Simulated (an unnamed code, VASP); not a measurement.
**C (Diamond): VASP beside the unnamed code**

One calculation is typed for both programs; each brings its own data sets. How far apart do they land? The cell is taken from a series of runs on this material, whose earlier steps may have relaxed, scaled, displaced or heated it; both programs get it as it stands.

Method: plane waves, with VASP 6.6.1 beside it; PBEsol, in the unnamed code.

## 1. The starting structure

The structure is cubic, space group Fd-3m (No. 227). The conventional cell has a = 3.554 Å, b = 3.554 Å, c = 3.554 Å, α = 90.00°, β = 90.00°, γ = 90.00°. Nearest to C lie 4 C at 1.54 Å.

## 2. The unnamed code: dielectric response, PBEsol, pair 1

The unnamed code runs on its PAW soft_1 files.

The response to a field tests empty states and converges slowly with the mesh.

input.yaml

```yaml
crystal:
  lattice:
    - [0.0, 1.7768930963, 1.7768930963]
    - [1.7768930963, 0.0, 1.7768930963]
    - [1.7768930963, 1.7768930963, 0.0]
  atoms:
    - { symbol: C, position: [0.0, 0.0, 0.0] }
    - { symbol: C, position: [0.25, 0.25, 0.25] }
kpoints:
  mp_grid: { grid: [11, 11, 11] }
scf:
  occupations: { method: fixed }
hamiltonian:
  xc: pbesol
  pseudopotentials: { kind: paw, paw: { folder: soft_1 }, xc_functional: pbe }
dielectric: {}
```

The run is started by

```sh
dft run input.yaml --threads 4 --pin off --max-ram 8192MiB --backend cpu --events-out ev --progress --plain --runs-dir out
```

Numbers of over 12 decimals in the logs are rounded to 6 here.

What it wrote:

```text
Engine: dft, aarch64-unknown-linux-gnu
Pseudopotentials: kind: paw
Pseudopotential: C, paw, valence charge 4, recommended cutoff 420 eV (normal), soft_1/C.paw
Functional definition: PBEsol
  exchange = pbesol_x
  correlation = pbesol_c
Crystal: 2 atoms, lattice volume = 11.221 Å³
Basis set: ecut = 420 eV, 229 PW (Γ), exchange–correlation on 40×40×40 points (8 copies of the dense FFT grid, shifted against one another)
Bands: 8, of which v1, the nominal top of the filled ones, is band 4 counted from 1 (3 counted from 0)
Symmetry: 48 space group operations
k-points: 126 of 1331 (irreducible under 8 space group operations, time reversal used)
Non-local potential: C, projectors of the file, l = 0: 2, l = 1: 2, l = 2: 1
PAW form: soft (Blöchl's): semilocal exchange-correlation on the pseudo side does not see the compensation charge
PAW frozen core: C, regenerated for the run's functional, and the local potential with it (the file was generated under x = pbe(κ = 0.804, μ = 0.219515), c = pbe(β = 0.066725))
PAW one-centre angular grid: C, 110 points (default); XC on 64 Gauss nodes
Initial density: superposition of atomic densities (chi_scale 0.1, normalization cell)
Initial wavefunctions: pseudopotential atomic-orbital guess
Functional: x = pbesol(κ = 0.804, μ = 0.123457), c = pbesol(β = 0.046)
SCF iter   1: F=—  HF=-493.919561 eV  |F-HF|=—  |Δ(HF+E_count)|=         —  Δρ=1.39e-1  dr2=1.50e0  ethr=3.10e-3  ⟨swp⟩=3.9  Hψ=5854  notcnv=0  defer=210
preconditioner: auto → none  [insulator: Δε(μ)=4.777 eV  Ē_g=19.789 eV  n_scr=0 (ndim 8)  ℏωp=31.4 eV  f_vac=0.000  ε∞_Penn≈3.5]
SCF iter   2: F=—  HF=-493.397139 eV  |F-HF|=—  |Δ(HF+E_count)|=   5.22e-1  Δρ=5.44e-2  dr2=2.02e-1  ethr=3.10e-3  ⟨swp⟩=2.8  Hψ=2737  notcnv=0  defer=207
SCF iter   3: F=—  HF=-493.337298 eV  |F-HF|=—  |Δ(HF+E_count)|=   5.98e-2  Δρ=5.50e-3  dr2=1.05e-3  ethr=2.53e-3  ⟨swp⟩=3.0  Hψ=1789  notcnv=0  defer=227
SCF iter   4: F=—  HF=-493.337526 eV  |F-HF|=—  |Δ(HF+E_count)|=   2.28e-4  Δρ=1.74e-4  dr2=1.27e-6  ethr=1.31e-5  ⟨swp⟩=2.1  Hψ=1302  notcnv=0  defer=245
SCF iter   5: F=—  HF=-493.337530 eV  |F-HF|=—  |Δ(HF+E_count)|=   4.00e-6  Δρ=6.16e-5  dr2=9.90e-8  ethr=1.59e-8  ⟨swp⟩=2.0  Hψ=1510  notcnv=0  defer=81
SCF iter   6: F=—  HF=-493.337530 eV  |F-HF|=—  |Δ(HF+E_count)|=   1.02e-8  Δρ=2.71e-5  dr2=2.16e-8  ethr=1.24e-9  ⟨swp⟩=2.0  Hψ=1510  notcnv=0  defer=82
SCF iter   7: F=—  HF=-493.337530 eV  |F-HF|=—  |Δ(HF+E_count)|=   5.09e-9  Δρ=9.46e-6  dr2=2.64e-9  ethr=2.70e-10  ⟨swp⟩=1.0  Hψ=1008  notcnv=0  defer=82
SCF iter   8: F=-493.337530 eV  HF=-493.337530 eV  |F-HF|=1.81e-11  |Δ(HF+E_count)|=  6.61e-10  Δρ=1.47e-6  dr2=6.51e-11  ethr=1.25e-12  ⟨swp⟩=3.3  Hψ=4374  notcnv=0
SCF 1 converged in 8 iterations: F = -493.337530 eV  dr2 = 6.51e-11
  greatest PAW one-centre occupation: 0.646 electrons in one spin orbital (limit 2), on the C atom at site 1 (counted from 0), in its partial waves of l = 0
NSCF: frozen V_eff on 5 k-points
DFPT response loops at Γ: preconditioner auto → none (the input reference at scf.mixing.eps_inf says where Resta's filter doesn't serve); β = 0.50; Broyden in place of MSR1
── the response to a field inside a basis, on 12×12×12 k-points: an SCF that follows is theirs, and a resumed run solves both again ──
Bands: 5, of which v1, the nominal top of the filled ones, is band 4 counted from 1 (3 counted from 0)
k-points: 182 of 1728 (irreducible under 12 space group operations)
Initial density: handed on by an earlier stage of this run
Initial wavefunctions: pseudopotential atomic-orbital guess (no wavefunctions were taken with the density)
Eigensolver: Dense (182 Hₖ)
SCF iter   1: F=—  HF=-493.339654 eV  |F-HF|=—  |Δ(HF+E_count)|=         —  Δρ=4.02e-4  dr2=2.28e-6  ethr=1.00e-1
preconditioner: auto → none  [insulator: Δε(μ)=4.269 eV  Ē_g=16.025 eV  n_scr=0 (ndim 8)  ℏωp=31.4 eV  f_vac=0.000  ε∞_Penn≈4.8]
SCF iter   2: F=—  HF=-493.339656 eV  |F-HF|=—  |Δ(HF+E_count)|=   2.21e-6  Δρ=2.01e-4  dr2=5.37e-7  ethr=2.85e-8
SCF iter   3: F=-493.339657 eV  HF=-493.339657 eV  |F-HF|=1.48e-9  |Δ(HF+E_count)|=   8.47e-7  Δρ=7.52e-6  dr2=9.24e-10  ethr=6.71e-9
SCF 1 converged in 3 iterations: F = -493.339657 eV  dr2 = 9.24e-10
DFPT response loops at Γ: mixed as the last ones told, above
SCF converged after 8 iterations
Free energy (F): -493.337530 eV
Harris-Foulkes:  -493.337530 eV  (|F-HF|=1.81e-11)
Internal energy: -493.337530 eV  (E = F + TS)
E sigma→0 (E₀):  -493.337530 eV
Fermi energy:    13.518670 eV
--- Per-component energies (eV) ---
  E_band       = 35.553770
  E_kinetic    = 179.945401
  E_local      = -108.841213  (includes V_loc(G=0)·N_el)
  E_nonlocal   = 45.992713
  E_hartree    = 25.852707
  E_xc         = -94.944948
  E_vxc        = -117.629801  (∫ρ·V_xc dr)
  E_paw        = -192.154725  (= ΣΔE_a)
  E_vpaw       = -15.618772  (= ΣTr[D̂ρ^β])
  E_aug_tail   = 0.000041  (compensation charges beyond the density's cutoff)
  E_ewald      = -349.229708
  E_core_change = 0.042201  (= ΣΔE_core)
  E_smearing   = -0.000000  (= −TS)
  E_closure    = 0.000000  (closes the sum)
  Σ components = -493.337530   (vs F -493.337530, Δ=0.00e0)
--- Band table (eV; the first three rows and the last of 126) ---
  k-point 0: bands = ["-8.1593", "13.5187", "13.5187", "13.5187", "19.0879", "19.0879", "19.0879", "27.0538"]
  k-point 1: bands = ["-7.9280", "12.0712", "13.1331", "13.1331", "19.5914", "19.5914", "19.9238", "27.2303"]
  k-point 2: bands = ["-7.2375", "9.1977", "12.3362", "12.3362", "20.6235", "20.6235", "21.1047", "27.7257"]
  k-point 125: bands = ["0.8051", "1.9728", "4.4097", "6.0370", "22.5657", "24.7312", "26.2230", "26.5810"]
--- Dielectric response (ions clamped): 3 representative field directions + reference, inside a basis on a mesh of 1728 k-points (Σ response iterations 12) ---
  ε∞ (high-frequency dielectric tensor):
        5.867847    -0.000000     0.000000
       -0.000000     5.867847     0.000000
        0.000000     0.000000     5.867847
  Born effective charges Z* (e; rows j = field, columns β = displacement):
    site 0:
        -0.00000   -0.00000   -0.00000
         0.00000   -0.00000   -0.00000
        -0.00000    0.00000   -0.00000
    site 1:
         0.00000    0.00000    0.00000
         0.00000    0.00000    0.00000
         0.00000   -0.00000    0.00000
  Z* charge neutrality: 4.807e-4 e pre-enforcement
  solved inside a basis spanned on kpoints, on 12×12×12 k-points, its susceptibility summed on 16×16×16: ε∞ is read to err by 1.6e-2, Z* by 4.4e-3 e (field_mesh: kpoints solves on kpoints)
```

It took 4.1 s on 4 threads of Arm Neoverse V2, shared host; peak memory 0.36 GiB.

In the SCF lines HF is the Harris–Foulkes energy and dr2 the Hartree energy of the density residual, in eV; the loop may stop once dr2 is under the threshold and the program's other checks hold. Hψ counts applications of the Hamiltonian.

(Part 1 of 3 ends here.)

[Lines on the potential files, build, host, timing and source positions are cut from VASP's logs without a mark.]

[Logs are printed without paths, hosts, clocks, repeated set-up lines and the standing remarks that a program may print on its own settings, such as how far it seeks lower states.]

[Hosts, paths, dates, database ids (printed as entryN), source tags and the programs' standing remarks are cut or masked in the printed files.]

[VASP runs that did not converge can be left out without a line of their own.]
